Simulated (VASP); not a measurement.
# CuI (Marshite) (F-43m) in VASP: phonons with PBE+D3(BJ)

Aim: the phonons of CuI (Marshite) with PBE+D3(BJ).

Program: VASP 6.6.1. These are calculated values, not measurements. Logs are shortened: lines on timing, memory, paths and dates and some standing lists are left out, and cuts for length are marked.

### 1 The cell of the first run

Symmetry: F-43m, No. 216, cubic system. The conventional cell has a = 5.969 Å, b = 5.969 Å, c = 5.969 Å, α = 90.00°, β = 90.00°, γ = 90.00°. Within 3.4 Å of Cu (site symmetry -43m) lie 4 I at 2.58 Å. I (site symmetry -43m) has 4 Cu at 2.58 Å within 3.4 Å.

### 2 Phonons, PBE+D3(BJ)

INCAR

```
ALGO     = Normal         # electronic algorithm
EDIFF    = 1E-8           # SCF threshold, eV
ENCUT    = 520            # plane-wave cutoff, eV
GGA      = PE             # functional
IBRION   = 6              # ionic algorithm
ISIF     = 2              # what is computed and relaxed
ISMEAR   = 0              # smearing method
IVDW     = 12             # dispersion correction
LASPH    = T              # aspherical terms in the spheres
LCHARG   = F              # write CHGCAR
LREAL    = F              # projectors in reciprocal space
LWAVE    = F              # write WAVECAR
NBANDS   = 16             # bands
NELM     = 60             # most SCF steps
NFREE    = 2            
NSW      = 1              # ionic steps
POTIM    = 0.015          # step
PREC     = Accurate       # precision mode
SIGMA    = 0.01           # smearing width, eV
```

KPOINTS

```
k-points
0
Gamma
  12 12 12
```

POSCAR

```
CuI
1.0
    0.0000000000      2.9844332706      2.9844332706
    2.9844332706      0.0000000000      2.9844332706
    2.9844332706      2.9844332706      0.0000000000
Cu I
1 1
Direct
    0.2500000000      0.2500000000      0.2500000000
    0.0000000000      0.0000000000      0.0000000000
```

Potentials or basis: VASP PAW PBE potentials, release 64 (Cu, I).

The run is started by

```sh
$ cat potpaw_PBE.64/Cu/POTCAR potpaw_PBE.64/I/POTCAR > POTCAR
$ mpirun -np 1 vasp_std > vasp.out
```

OUTCAR:

```text
EDIFF = 1E-8
   ENCUT = 520
   GGA = PE
   IBRION = 6
   ISIF = 2
   ISMEAR = 0
   IVDW = 12
   LASPH = T
   LREAL = F
   NELM = 60
   NFREE = 2
   NSW = 1
   POTIM = 0.015
   PREC = Accurate
 IVDW          = 12

 ion  position               nearest neighbor table
   1  0.250  0.250  0.250-   2 2.58   2 2.58   2 2.58   2 2.58
   2  0.000  0.000  0.000-   1 2.58   1 2.58   1 2.58   1 2.58

  LATTYP: Found a face centered cubic cell.
 ALAT       =     5.9688665412

  Lattice vectors:

 A1 = (   0.0000000000,   2.9844332706,   2.9844332706)
 A2 = (   2.9844332706,   0.0000000000,   2.9844332706)
 A3 = (   2.9844332706,   2.9844332706,   0.0000000000)

Analysis of symmetry for initial positions (statically):
=====================================================================
 Subroutine PRICEL returns:
 Original cell was already a primitive cell.

 Routine SETGRP: Setting up the symmetry group for a
 face centered cubic supercell.

 Subroutine GETGRP returns: Found 24 space group operations
 (whereof 24 operations were pure point group operations)
 out of a pool of 48 trial point group operations.

The static configuration has the point symmetry T_d .

Analysis of symmetry for dynamics (positions and initial velocities):
=====================================================================
 Subroutine PRICEL returns:
 Original cell was already a primitive cell.

 Routine SETGRP: Setting up the symmetry group for a
 face centered cubic supercell.

 Subroutine GETGRP returns: Found 24 space group operations
 (whereof 24 operations were pure point group operations)
 out of a pool of 48 trial point group operations.

The dynamic configuration has the point symmetry T_d .

 Subroutine INISYM returns: Found 24 space group operations
 (whereof 24 operations are pure point group operations),
 and found     1 'primitive' translations

----------------------------------------------------------------------------------------

                                     Primitive cell

  volume of cell :      53.1638

  direct lattice vectors                    reciprocal lattice vectors
     0.000000000  2.984433271  2.984433271    -0.167535996  0.167535996  0.167535996
     2.984433271  0.000000000  2.984433271     0.167535996 -0.167535996  0.167535996
     2.984433271  2.984433271  0.000000000     0.167535996  0.167535996 -0.167535996

  length of vectors
     4.220626007  4.220626007  4.220626007     0.290180857  0.290180857  0.290180857

  position of ions in fractional coordinates (direct lattice)
     0.250000000  0.250000000  0.250000000
     0.000000000  0.000000000  0.000000000

  ion indices of the primitive-cell ions
   primitive index   ion index
                 1           1
                 2           2

----------------------------------------------------------------------------------------

 KPOINTS: k-points

Automatic generation of k-mesh.
 Grid dimensions read from file:
 generate k-points for:   12   12   12

 Generating k-lattice:

  Cartesian coordinates                     Fractional coordinates (reciprocal lattice)
    -0.013961333  0.013961333  0.013961333     0.083333333  0.000000000  0.000000000
     0.013961333 -0.013961333  0.013961333     0.000000000  0.083333333  0.000000000
     0.013961333  0.013961333 -0.013961333     0.000000000  0.000000000  0.083333333

  Length of vectors
     0.024181738  0.024181738  0.024181738

  Shift w.r.t. Gamma in fractional coordinates (k-lattice)
     0.000000000  0.000000000  0.000000000

 Subroutine IBZKPT returns following result:
 ===========================================

 Found     72 irreducible k-points:

 Following reciprocal coordinates:
            Coordinates               Weight
  0.000000  0.000000  0.000000      1.000000
  0.083333  0.000000  0.000000      8.000000
  0.166667  0.000000  0.000000      8.000000
  0.250000  0.000000  0.000000      8.000000
  0.333333  0.000000  0.000000      8.000000
  0.416667  0.000000  0.000000      8.000000
[... 16 lines left out ...]
  0.500000  0.166667  0.000000     24.000000
 -0.416667  0.166667  0.000000     24.000000
 [... further k-points ...]
   k-points           NKPTS =     72   k-points in BZ     NKDIM =     72   number of bands    NBANDS=     16
   number of dos      NEDOS =    301   number of ions     NIONS =      2
   total plane-waves  NPLWV =  32768
   dimension x,y,z NGX =    32 NGY =   32 NGZ =   32
   dimension x,y,z NGXF=    64 NGYF=   64 NGZF=   64
   ions per type =               1   1
   NGX,Y,Z   is equivalent  to a cutoff of  12.60, 12.60, 12.60 a.u.
   NGXF,Y,Z  is equivalent  to a cutoff of  25.21, 25.21, 25.21 a.u.
 SYSTEM =  unknown system
   PREC   = accura    normal or accurate (medium, high low for compatibility)
   ISTART =      0    job   : 0-new  1-cont  2-samecut
   ICHARG =      2    charge: 1-file 2-atom 10-const
   ISPIN  =      1    spin polarized calculation?
   LNONCOLLINEAR =      F non collinear calculations
   LSORBIT =      F    spin-orbit coupling
   LASPH  =      T    aspherical Exc in radial PAW
   ENCUT  =  520.0 eV  38.22 Ry    6.18 a.u.   7.85  7.85  7.85*2*pi/ulx,y,z
   NELM   =     60;   NELMIN=  2; NELMDL= -5     # of ELM steps
   EDIFF  = 0.1E-07   stopping-criterion for ELM
   LREAL  =      F    real-space projection
   EDIFFG = 0.1E-06   stopping-criterion for IOM
   NSW    =     61    number of steps for IOM
   IBRION =      6    ionic relax: 0-MD 1-quasi-New 2-CG
   NFREE  =      2    steps in history (QN), initial steepest desc. (CG)
   ISIF   =      2    stress and relaxation
   ISYM   =      2    0-nonsym 1-usesym 2-fastsym
   POTIM  = 0.0150    time-step for ionic-motion
   TEBEG  =    0.0;   TEEND  =   0.0 temperature during run
   PSTRESS=    0.0 pullay stress
   NELECT =      18.0000    total number of electrons
   NUPDOWN=      -1.0000    fix difference up-down
   EMIN   =  10.00;   EMAX   =-10.00  energy-range for DOS
   EFERMI =   0.00;   METHOD = LEGACY
   ISMEAR =     0;   SIGMA  =   0.01  broadening in eV -4-tet -1-fermi 0-gaus
   EFERMI_NEDOS =   21; number of points for ismear=-14 and -15
   IALGO  =     38    algorithm
   IMIX   =      4    mixing-type and parameters
     AMIX     =   0.40;   BMIX     =  1.00
     AMIX_MAG =   1.60;   BMIX_MAG =  1.00
  volume/ion in A,a.u.               =      26.58       179.38
  Fermi-wavevector in a.u.,A,eV,Ry     =   1.141021  2.156218 17.713831  1.301930
  Thomas-Fermi vector in A             =   2.277722
   LORBIT       =      0    0 simple, 1 ext, 2 COOP (PROOUT), +10 PAW based schemes
   GGA     = PE    functional components
   LHFCALC =     F    Hartree Fock is set to
   AEXX    =    0.0000 exact exchange contribution
   IVDW    =    12    specifies the selected vdW correction
   LEPSILON=     F    determine dielectric tensor
   LRPA    =     F    only Hartree local field effects (RPA)
 finite differences with symmetry
 non-spin polarized calculation
 Gauss-broadening in eV      SIGMA  =   0.01
  energy-cutoff  :      520.00
  volume of cell :       53.16
 maximum number of plane-waves:      1459
   NGX = 15   NGY = 15   NGZ = 15

--------------------------------------- Ionic step        1  -------------------------------------------

 number of electron      18.0000002 magnetization

 Free energy of the ion-electron system (eV)
  ---------------------------------------------------
  ext. energy  EPLUGINS =         0.00000000
  ---------------------------------------------------
  free energy    TOTEN  =        -5.53978530 eV

  energy without entropy =       -5.53978530  energy(sigma->0) =       -5.53978530

------------------------ aborting loop because EDIFF is reached ----------------------------------------

 Edisp (eV)   -0.72151

 E8    (eV) :    -0.3169
[... 151 lines left out ...]
--------------------------------------- Ionic step        5  -------------------------------------------

 number of electron      18.0000003 magnetization

 Free energy of the ion-electron system (eV)
  ---------------------------------------------------
  ext. energy  EPLUGINS =         0.00000000
  ---------------------------------------------------
  free energy    TOTEN  =        -5.53942355 eV

  energy without entropy =       -5.53942355  energy(sigma->0) =       -5.53942355

 E-fermi :   5.0713     XC(G=0):  -9.1564

 val. band max:        4.9556170086   @ k =   0.0000   0.0000   0.0000
 cond. band min:       6.2231427062   @ k =   0.0000   0.0000   0.0000
 fundamental gap:      1.2675256975
 Fermi energy:         5.0712545698

 k-point     1 :       0.0000    0.0000    0.0000
  band No.  band energies     occupation
      1      -9.3144      2.00000
      2       1.0715      2.00000
      3       1.0927      2.00000
      4       1.1142      2.00000
      5       2.8966      2.00000
      6       2.8969      2.00000
[... 433 lines left out ...]
      3       0.7075      2.00000
      4       1.1160      2.00000
      5       2.8613      2.00000
      6       2.9069      2.00000
[... 8 lines left out ...]
     15      14.8605      0.00000
     16      15.6301      0.00000

 [... further k-points ...]

------------------------ aborting loop because EDIFF is reached ----------------------------------------

 Edisp (eV)   -0.72151

 E8    (eV) :    -0.3169
[... 25 lines left out ...]
  FREE ENERGIE OF THE ION-ELECTRON SYSTEM (eV)
  ---------------------------------------------------
  free  energy   TOTEN  =        -6.2609336292 eV

  energy  without entropy=       -6.2609336292  energy(sigma->0) =       -6.26093363

 INTERNAL STRAIN TENSORS FROM DISPLACED ATOMS
 ============================================

 INTERNAL STRAIN TENSOR FOR ION    1 for displacements in x,y,z  (eV/Angst):
          X           Y           Z          XY          YZ          ZX
  --------------------------------------------------------------------------------
  x     0.00000    -0.00000    -0.00000     0.00000    -4.75824     0.00000
  y     0.00000     0.00000     0.00000     0.00000     0.00000    -4.75824
  z    -0.00000    -0.00000     0.00000    -4.75824     0.00000     0.00000

 INTERNAL STRAIN TENSOR FOR ION    2 for displacements in x,y,z  (eV/Angst):
          X           Y           Z          XY          YZ          ZX
  --------------------------------------------------------------------------------
  x     0.00000     0.00000     0.00000     0.00000     4.75215     0.00000
  y     0.00000     0.00000     0.00000     0.00000     0.00000     4.75215
  z     0.00000     0.00000     0.00000     4.75215     0.00000     0.00000

 Eigenvectors and eigenvalues of the dynamical matrix
 ----------------------------------------------------

   1 f  =    4.302857 THz    27.035651 2PiTHz  143.527876 cm-1    17.795181 meV
             X         Y         Z           dx          dy          dz
      1.492217  1.492217  1.492217     0.000000   -0.816675    0.000000
      0.000000  0.000000  0.000000    -0.000000    0.577098    0.000000
[... 21 lines left out ...]
   6 f/i=    0.002831 THz     0.017788 2PiTHz    0.094433 cm-1     0.011708 meV
             X         Y         Z           dx          dy          dz
      1.492217  1.492217  1.492217     0.002426   -0.372273    0.440964
      0.000000  0.000000  0.000000     0.003433   -0.526819    0.624026

 ELASTIC MODULI CONTR FROM IONIC RELAXATION (kBar)
 Direction    XX          YY          ZZ          XY          YZ          ZX
 --------------------------------------------------------------------------------
 XX          -0.0000     -0.0000     -0.0000     -0.0000      0.0000      0.0000
 YY          -0.0000     -0.0000     -0.0000     -0.0000     -0.0000     -0.0000
 ZZ          -0.0000     -0.0000     -0.0000      0.0000     -0.0000      0.0000
 XY          -0.0000     -0.0000      0.0000   -212.5393     -0.0000     -0.0000
 YZ           0.0000     -0.0000     -0.0000     -0.0000   -212.5393      0.0000
 ZX           0.0000     -0.0000      0.0000     -0.0000      0.0000   -212.5393
 --------------------------------------------------------------------------------
```

Wall time 6.9 min (1 thread of Intel Xeon Platinum 8375C at 2.90GHz (Ice Lake), shared host); peak memory 0.49 GiB.

What came out:

```
Highest phonon frequency at Γ, LO-TO splitting left out : 144 cm⁻¹
Dispersion energy per atom                              : -0.361 eV
```

Phonon frequencies in cm⁻¹ (negative: imaginary):
```tsv
q point	frequencies
(0.000, 0.000, 0.000)	0 0 0 144 144 144
```

Caveat: spin-orbit coupling is left out, which moves the levels of the heavy elements.
